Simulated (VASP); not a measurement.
Shape and ions are relaxed at each volume.

Given:

```cif
data_P8
_chemical_formula_sum 'P8'
_space_group_name_H-M_alt 'Cmce'
_space_group_IT_number 64
_space_group_name_Hall '-C 2ac 2'
_cell_length_a 3.32763
_cell_length_b 10.65572
_cell_length_c 4.39727
_cell_angle_alpha 90.000
_cell_angle_beta 90.000
_cell_angle_gamma 90.000
loop_
_space_group_symop_operation_xyz
  'x, y, z'
  '-x, -y, -z'
  '-x+1/2, -y, z+1/2'
  'x+1/2, y, -z+1/2'
  'x, -y, -z'
  '-x, y, z'
  '-x+1/2, y, -z+1/2'
  'x+1/2, -y, z+1/2'
  'x+1/2, y+1/2, z'
  '-x+1/2, -y+1/2, -z'
  '-x, -y+1/2, z+1/2'
  'x, y+1/2, -z+1/2'
  'x+1/2, -y+1/2, -z'
  '-x+1/2, y+1/2, z'
  '-x, y+1/2, -z+1/2'
  'x, -y+1/2, z+1/2'
loop_
_atom_site_label
_atom_site_type_symbol
_atom_site_symmetry_multiplicity
_atom_site_Wyckoff_symbol
_atom_site_fract_x
_atom_site_fract_y
_atom_site_fract_z
_atom_site_occupancy
P1 P 8 f 0.00000 0.10080 0.08092 1
```
(The calculation used a cell of 4 atoms; values per cell refer to that cell.)

Computed with PBE GGA with D3 dispersion (zero damping), VASP's PBE PAW potentials (set 64) (plane waves; VASP). Settings: 520 eV cut-off, 7×7×5 Γ-centred mesh, Gaussian smearing of 0.050 eV, potentials P.

**Question.** Give the energy at these volumes per atom, relative to the lowest: 18.14, 18.72, 19.30, 19.88, 20.46 Å³.

**Answer.** 5.8, 1.6, 0.0, 0.2, 2.2 meV/atom. A third-order Birch-Murnaghan fit gives B0 = 17.5 GPa and B0′ = 6.0.

Measured: bulk modulus 29.8 GPa (computed value off by -41.3 %), as given by Hermann Muhammad et al., Nanoscale (2024), arXiv:2307.07533. The calculation is for a static lattice, while the measured bulk modulus holds thermal and zero-point effects, which usually soften a crystal and so don't explain why the computed value is too low.

The compound is P in the black structure. It was relaxed first.
